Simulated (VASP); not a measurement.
# LaMg: cell size against the level of theory, part 2 of 2

Which functional gives the lattice of LaMg as experiment finds it, and is a dearer one worth its cost? The start is a cell from a database of measured crystal structures.

VASP 6.6.1, plane waves and PAW; the level of theory is named at each step.

Still holding for the runs below: This run has no spin polarisation. Its electron count is odd, so without a moment it is a metal by construction. The k-mesh is coarse for a metal.

So far. Step 2 (Relaxation with PBEsol): It ends with forces that vanish by symmetry and a pressure of -0.05 GPa. The volume lies -2.9 % from that of the database's start, which holds the thermal and zero-point expansion of its experiment. The conventional cell has a = 3.921 Å. Step 3 (Relaxation with LDA): It ends at 29.06 Å³/atom, -6.4 % from the start, with -0.04 GPa left. The conventional cell has a = 3.873 Å.

### 4. Relaxation with PBE

This step: PBE; plane waves and PAW (La, Mg) (VASP 6.6.1).

PBE, the usual starting point, adds the gradient of the density.

INCAR reads:

```
SYSTEM = LaMg
PREC = Accurate
ENCUT = 520
EDIFF = 1E-06
NELM = 100
ISMEAR = -1
SIGMA = 0.05
LREAL = .FALSE.
ALGO = Normal
GGA = PE
NBANDS = 12
LASPH = .TRUE.
LORBIT = 11
LWAVE = .FALSE.
LCHARG = .FALSE.
KPAR = 2
IBRION = 2
NSW = 60
ISIF = 3
EDIFFG = -0.01
```

POSCAR reads:

```
LaMg
1.0
    3.9600000000      0.0000000000      0.0000000000
    0.0000000000      3.9600000000      0.0000000000
    0.0000000000      0.0000000000      3.9600000000
La Mg
1 1
Direct
    0.0000000000      0.0000000000      0.0000000000
    0.5000000000      0.5000000000      0.5000000000
```

KPOINTS reads:

```
Automatic mesh
0
Gamma
6 6 6
0 0 0
```

PAW data sets: La and Mg (PBE family, release 64).

Launch:

```sh
$ mpirun -np 2 vasp_std
```

The program printed:

```text
[banner, memory and clock lines left out]
running    2 mpi-ranks, on    1 nodes
[...]
LDA part: xc-table for (Slater+PW92), standard interpolation
 POSCAR, INCAR and KPOINTS ok, starting setup
[...]
entering main loop
       N       E                     dE             d eps       ncg     rms          rms(c)
DAV:   1     0.117519343137E+03    0.11752E+03   -0.43158E+03   480   0.120E+03
DAV:   2     0.225553051620E+01   -0.11526E+03   -0.11276E+03   656   0.192E+02
DAV:   3    -0.599652618437E+01   -0.82521E+01   -0.81544E+01   620   0.858E+01
DAV:   4    -0.665251875948E+01   -0.65599E+00   -0.63817E+00   904   0.186E+01
[...]
DAV:  10    -0.662784321644E+01    0.18737E-03   -0.71312E-04   896   0.269E-01    0.217E-02
DAV:  11    -0.662784581705E+01   -0.26006E-05   -0.51111E-05   944   0.575E-02    0.832E-03
DAV:  12    -0.662784521890E+01    0.59815E-06   -0.17723E-06   860   0.146E-02
   1 F= -.66278452E+01 E0= -.66153784E+01  d E =-.662785E+01
[...]
N       E                     dE             d eps       ncg     rms          rms(c)
DAV:   1    -0.663893468778E+01   -0.11089E-01   -0.26728E-01   848   0.458E+00    0.478E-01
DAV:   2    -0.662960513135E+01    0.93296E-02   -0.32287E-02   876   0.182E+00    0.154E-01
DAV:   3    -0.662878540863E+01    0.81972E-03   -0.46504E-03   900   0.576E-01    0.425E-02
DAV:   4    -0.662875487419E+01    0.30534E-04   -0.31577E-04   868   0.145E-01    0.206E-02
DAV:   5    -0.662875942987E+01   -0.45557E-05   -0.41896E-05   896   0.469E-02    0.121E-02
DAV:   6    -0.662875744458E+01    0.19853E-05   -0.87180E-06   880   0.324E-02    0.145E-03
DAV:   7    -0.662875725382E+01    0.19076E-06   -0.21111E-07   568   0.392E-03
   2 F= -.66287573E+01 E0= -.66164436E+01  d E =-.912035E-03
 trial-energy change:   -0.000912  1 .order   -0.000863   -0.001620   -0.000106
 step:   1.0577(harm=  1.0697)  dis= 0.00000  next Energy=    -6.628760 (dE=-0.915E-03)
 reached required accuracy - stopping structural energy minimisation
```

Wall time 21 s (2 MPI ranks of AMD EPYC 7R43, shared host); peak memory 0.31 GiB; 39 s of CPU time.

Parts of OUTCAR (step 4):

```text
  Total        0.0097449      0.0097449      0.0097449      0.0000000      0.0000000      0.0000000
  in kB        0.2487193      0.2487193      0.2487193      0.0000000      0.0000000      0.0000000
  external PRESSURE =       0.2487193 kB  Pullay stress =       0.0000000 kB

 POSITION                                       TOTAL-FORCE (eV/Angst)
 -----------------------------------------------------------------------------------
      0.00000      0.00000      0.00000         0.000000     -0.000000      0.000000
      1.98715      1.98715      1.98715        -0.000000      0.000000      0.000000
 -----------------------------------------------------------------------------------
    total drift:                               -0.000000     -0.000000     -0.000000

  FREE ENERGIE OF THE ION-ELECTRON SYSTEM (eV)
  ---------------------------------------------------
  free  energy   TOTEN  =        -6.6287572538 eV

  energy  without entropy=       -6.6041298553  energy(sigma->0) =       -6.61644355

[... 2 parts as in an earlier step ...]

[... 2 further parts left out ...]
[key lines of the parts left out:]
E-fermi :   5.3663
```

Step by step:

```csv
step,energy less that of the first step (eV),largest force (eV/Å),pressure (GPa),volume (Å³)
1,0.0000,0.0000,0.39,62.10
2,-0.0009,0.0000,0.02,62.77
```

```csv
"conventional cell, symmetrised",before,after,change
a (Å),3.960,3.974,+0.4 %
b (Å),3.960,3.974,+0.4 %
c (Å),3.960,3.974,+0.4 %
volume (Å³/atom),31.05,31.39,+1.1 %
```

The relaxed structure:

```xyz
2
Lattice="3.9743 0.0000 0.0000 0.0000 3.9743 0.0000 0.0000 0.0000 3.9743" Properties=species:S:1:pos:R:3 pbc="T T T"
La    0.0000    0.0000    0.0000
Mg    1.9871    1.9871    1.9871
```

It ends at 31.39 Å³/atom, +1.1 % from the start, with 0.02 GPa left. The conventional cell has a = 3.974 Å.

### 5. Relaxation with r2SCAN

This step: r2SCAN; plane waves and PAW (La, Mg) (VASP 6.6.1).

r2SCAN adds the kinetic-energy density, costs more than a GGA and is run with LASPH.

Changes to INCAR since step 4:

```diff
@@ -9,5 +9,5 @@
 ALGO = Normal
-GGA = PE
+METAGGA = R2SCAN
+LASPH = .TRUE.
 NBANDS = 12
-LASPH = .TRUE.
 LORBIT = 11
```

POSCAR is that of step 4.

KPOINTS is that of step 4.

Launch:

```sh
$ mpirun -np 2 vasp_std
```

The program printed:

```text
[banner, memory and clock lines left out]
running    2 mpi-ranks, on    1 nodes
[...]
[... a notice as in an earlier step ...]

 LDA part: xc-table for (None), standard interpolation
 POSCAR, INCAR and KPOINTS ok, starting setup
[...]
entering main loop
       N       E                     dE             d eps       ncg     rms          rms(c)
DAV:   1     0.914319929416E+02    0.91432E+02   -0.45016E+03   480   0.125E+03
DAV:   2    -0.286936941492E+02   -0.12013E+03   -0.11765E+03   672   0.203E+02
DAV:   3    -0.370724398462E+02   -0.83787E+01   -0.82756E+01   688   0.901E+01
DAV:   4    -0.376287545430E+02   -0.55631E+00   -0.54638E+00   872   0.167E+01
[...]
DAV:  11    -0.341503142633E+02   -0.21347E-04   -0.42204E-05   812   0.586E-02    0.135E-02
DAV:  12    -0.341503208871E+02   -0.66238E-05   -0.62209E-05   824   0.593E-02    0.452E-03
DAV:  13    -0.341503214894E+02   -0.60229E-06   -0.50154E-06   920   0.186E-02
   1 F= -.34150321E+02 E0= -.34139692E+02  d E =-.341503E+02
[...]
N       E                     dE             d eps       ncg     rms          rms(c)
DAV:   1    -0.341739564010E+02   -0.23636E-01   -0.76128E-01   820   0.777E+00    0.738E-01
DAV:   2    -0.341554311368E+02    0.18525E-01   -0.72010E-02   880   0.283E+00    0.295E-01
DAV:   3    -0.341527206226E+02    0.27105E-02   -0.18394E-02   892   0.110E+00    0.628E-02
DAV:   4    -0.341527725012E+02   -0.51879E-04   -0.72760E-04   796   0.204E-01    0.455E-02
[...]
DAV:   8    -0.341528972750E+02   -0.60614E-06   -0.28059E-05   628   0.375E-02    0.271E-03
DAV:   9    -0.341528989274E+02   -0.16524E-05   -0.23698E-06   756   0.186E-02    0.178E-03
DAV:  10    -0.341528988199E+02    0.10750E-06   -0.48012E-07   448   0.693E-03
   2 F= -.34152899E+02 E0= -.34142652E+02  d E =-.257733E-02
 trial-energy change:   -0.002577  1 .order   -0.002539   -0.005010   -0.000067
 step:   1.0130(harm=  1.0136)  dis= 0.00000  next Energy=   -34.152899 (dE=-0.258E-02)
 reached required accuracy - stopping structural energy minimisation
```

The job ended after 87 s (2 MPI ranks; peak memory 0.33 GiB).

OUTCAR, selected parts (step 5):

```text
  Total        0.0035336      0.0035336      0.0035336     -0.0000000      0.0000000     -0.0000000
  in kB        0.0894541      0.0894541      0.0894541     -0.0000000      0.0000000     -0.0000000
  external PRESSURE =       0.0894541 kB  Pullay stress =       0.0000000 kB

 POSITION                                       TOTAL-FORCE (eV/Angst)
 -----------------------------------------------------------------------------------
      0.00000      0.00000      0.00000         0.000000     -0.000000      0.000000
      1.99257      1.99257      1.99257        -0.000000      0.000000      0.000000
 -----------------------------------------------------------------------------------
    total drift:                               -0.000000     -0.000000     -0.000000

  FREE ENERGIE OF THE ION-ELECTRON SYSTEM (eV)
  ---------------------------------------------------
  free  energy   TOTEN  =       -34.1528988199 eV

  energy  without entropy=      -34.1324044288  energy(sigma->0) =      -34.14265162

[... 2 parts as in an earlier step ...]

[... 2 further parts left out ...]
[key lines of the parts left out:]
E-fermi :   5.3676
```

The steps of the relaxation:

```csv
step,energy less that of the first step (eV),largest force (eV/Å),pressure (GPa),volume (Å³)
1,0.0000,0.0000,0.68,62.10
2,-0.0026,0.0000,0.01,63.29
```

```csv
"conventional cell, symmetrised",before,after,change
a (Å),3.960,3.985,+0.6 %
b (Å),3.960,3.985,+0.6 %
c (Å),3.960,3.985,+0.6 %
volume (Å³/atom),31.05,31.64,+1.9 %
```

Final coordinates:

```xyz
2
Lattice="3.9851 0.0000 0.0000 0.0000 3.9851 0.0000 0.0000 0.0000 3.9851" Properties=species:S:1:pos:R:3 pbc="T T T"
La    0.0000    0.0000    0.0000
Mg    1.9926    1.9926    1.9926
```

It ends at 31.64 Å³/atom, +1.9 % from the start, with 0.01 GPa left. The conventional cell has a = 3.985 Å.

### 6. Relaxation with PBEsol + D3(BJ)

This step: PBEsol with D3(BJ); plane waves and PAW (La, Mg) (VASP 6.6.1).

A dispersion term adds the long-range attraction that semilocal functionals lack. D3 with Becke-Johnson damping keeps a finite attraction at short range.

Changes to INCAR since step 5:

```diff
@@ -9,5 +9,6 @@
 ALGO = Normal
-METAGGA = R2SCAN
+GGA = PS
+IVDW = 12
+NBANDS = 12
 LASPH = .TRUE.
-NBANDS = 12
 LORBIT = 11
```

POSCAR is that of step 5.

KPOINTS is that of step 5.

Launch:

```sh
$ mpirun -np 2 vasp_std
```

The program printed:

```text
[banner, memory and clock lines left out]
running    2 mpi-ranks, on    1 nodes
[...]
[... a notice as in an earlier step ...]

 LDA part: xc-table for (Slater+PW92), standard interpolation
 POSCAR, INCAR and KPOINTS ok, starting setup
[...]
entering main loop
       N       E                     dE             d eps       ncg     rms          rms(c)
[... 14 cycles as in an earlier step ...]
   1 F= -.79809025E+01 E0= -.79684008E+01  d E =-.798090E+01
[...]
N       E                     dE             d eps       ncg     rms          rms(c)
DAV:   1    -0.779924932906E+01   -0.55780E+00   -0.17141E+01   772   0.391E+01    0.344E+00
DAV:   2    -0.732501740746E+01    0.47423E+00   -0.13040E+00   760   0.139E+01    0.160E+00
DAV:   3    -0.722562982935E+01    0.99388E-01   -0.74829E-01   848   0.735E+00    0.392E-01
DAV:   4    -0.722275774512E+01    0.28721E-02   -0.64676E-02   840   0.280E+00    0.182E-01
[...]
DAV:   9    -0.722566251649E+01   -0.45728E-05   -0.62606E-05   708   0.638E-02    0.676E-03
DAV:  10    -0.722566241276E+01    0.10373E-06   -0.11159E-05   928   0.244E-02    0.876E-04
DAV:  11    -0.722566256101E+01   -0.14825E-06   -0.15829E-06   632   0.944E-03
   2 F= -.80359793E+01 E0= -.80229296E+01  d E =-.550768E-01
 trial-energy change:   -0.055077  1 .order   -0.053180   -0.101398   -0.004963
 step:   1.0458(harm=  1.0515)  dis= 0.00000  next Energy=    -8.036093 (dE=-0.552E-01)
[...]
N       E                     dE             d eps       ncg     rms          rms(c)
DAV:   1    -0.722361943160E+01    0.20430E-02   -0.36281E-02   788   0.174E+00    0.167E-01
DAV:   2    -0.722249385380E+01    0.11256E-02   -0.35637E-03   848   0.623E-01    0.679E-02
DAV:   3    -0.722231393522E+01    0.17992E-03   -0.11380E-03   876   0.298E-01    0.144E-02
DAV:   4    -0.722231446725E+01   -0.53203E-06   -0.70183E-05   860   0.737E-02    0.943E-03
DAV:   5    -0.722232060290E+01   -0.61357E-05   -0.23701E-05   888   0.353E-02    0.884E-03
DAV:   6    -0.722232312112E+01   -0.25182E-05   -0.88543E-06   872   0.262E-02    0.333E-03
DAV:   7    -0.722232355501E+01   -0.43390E-06   -0.19498E-06   824   0.127E-02
   3 F= -.80360946E+01 E0= -.80230474E+01  d E =-.551920E-01
[...]
reached required accuracy - stopping structural energy minimisation
```

Run time: 37 s. Hardware: 2 MPI ranks; peak memory 0.33 GiB; 72 s of CPU time.

From OUTCAR (step 6):

```text
 Edisp (eV)   -0.81032

 Edisp (eV)   -0.81377

  Total       0.00149     0.00149     0.00149    -0.00000     0.00000    -0.00000
  in kB       0.04202     0.04202     0.04202    -0.00000     0.00000    -0.00000
  external pressure =        0.04 kB  Pullay stress =        0.00 kB

 POSITION                                       TOTAL-FORCE (eV/Angst)
 -----------------------------------------------------------------------------------
      0.00000      0.00000      0.00000         0.000000      0.000000      0.000000
      1.92087      1.92087      1.92087        -0.000000     -0.000000      0.000000
 -----------------------------------------------------------------------------------
    total drift:                               -0.000000     -0.000000     -0.000000

  FREE ENERGIE OF THE ION-ELECTRON SYSTEM (eV)
  ---------------------------------------------------
  free  energy   TOTEN  =        -8.0360945596 eV

  energy  without entropy=       -8.0100003098  energy(sigma->0) =       -8.02304743

[... 2 parts as in an earlier step ...]

[... 2 further parts left out ...]
[key lines of the parts left out:]
E-fermi :   6.0159
```

After so large a change of volume the plane waves of the start cell no longer fit, so the final stress carries a basis-set error. Dispersion corrections of this kind ignore metallic screening and tend to overbind metals.

It ends at 28.35 Å³/atom, -8.7 % from the start, with 0.00 GPa left. The conventional cell has a = 3.842 Å. Against plain PBEsol, the dispersion term moves a by -2.0 %.

### 7. The cells as a table

This step: relaxed cells at several levels; plane waves and PAW (VASP 6.6.1).

This step runs nothing: it gathers the runs above.

Lengths are those of the conventional cell; cost is the wall time of each run, as given at its step, times its ranks, without the set-up around it. Results by level, by row:

```csv
level,volume (Å³/atom),change from the start (%),a (Å),cost (core minutes)
PBEsol,30.15,-2.9,3.921,1.07
LDA,29.06,-6.4,3.873,0.733
PBE,31.39,1.1,3.974,0.7
r2SCAN,31.64,1.9,3.985,2.9
PBEsol + D3(BJ),28.35,-8.7,3.842,1.23
```

### 8. Outcome

| Property | Result |
| --- | --- |
| volume, PBEsol | 30.15 Å³/atom |
| volume, LDA | 29.06 Å³/atom |
| volume, PBE | 31.39 Å³/atom |
| volume, r2SCAN | 31.64 Å³/atom |
| volume, PBEsol + D3(BJ) | 28.35 Å³/atom |

In words: For LaMg the levels give volumes between 28.35 Å³/atom (PBEsol + D3(BJ)) and 31.64 Å³/atom (r2SCAN), a spread of 11.6 %, while the cost of the finished runs spans a factor of 4.1. Against the volume of the start, a cell from experiment, PBE comes nearest (+1.1 %) and PBEsol + D3(BJ) lies farthest (-8.7 %); thermal expansion is in that cell alone. Within 2 % of it: PBE and r2SCAN. The costs hold the number of ionic steps as well as the price of the functional. Adding D3(BJ) to PBEsol changes the volume by -6.0 % (a by -2.0 %). Pairwise corrections of the D and TS kind ignore the screening in a metal, so they may overbind here. Within 0.02 Å all end in space group Pm-3m; the runs can't lower the symmetry of the start. The k-sampling is coarse for a metal, so the Fermi level, pressures and the shape of the cell carry errors. Each is a single relaxation on the plane waves of the start cell, so larger changes of volume carry a basis-set error that was not tested here. Zero-point and thermal expansion are not included.

[Lines on the potential files, build, host, timing and source positions are cut from VASP's logs without a mark.]

[Logs are printed without paths, hosts, clocks, repeated set-up lines and the standing remarks that a program may print on its own settings, such as how far it seeks lower states.]

[Hosts, paths, dates, database ids (printed as entryN), source tags and the programs' standing remarks are cut or masked in the printed files.]

[A measured line is paired with the nearest computed mode of its activity, which favours agreement.]

[In band tables of VASP the shares of atoms and orbitals are scaled to a sum of 1 inside the atoms' spheres.]
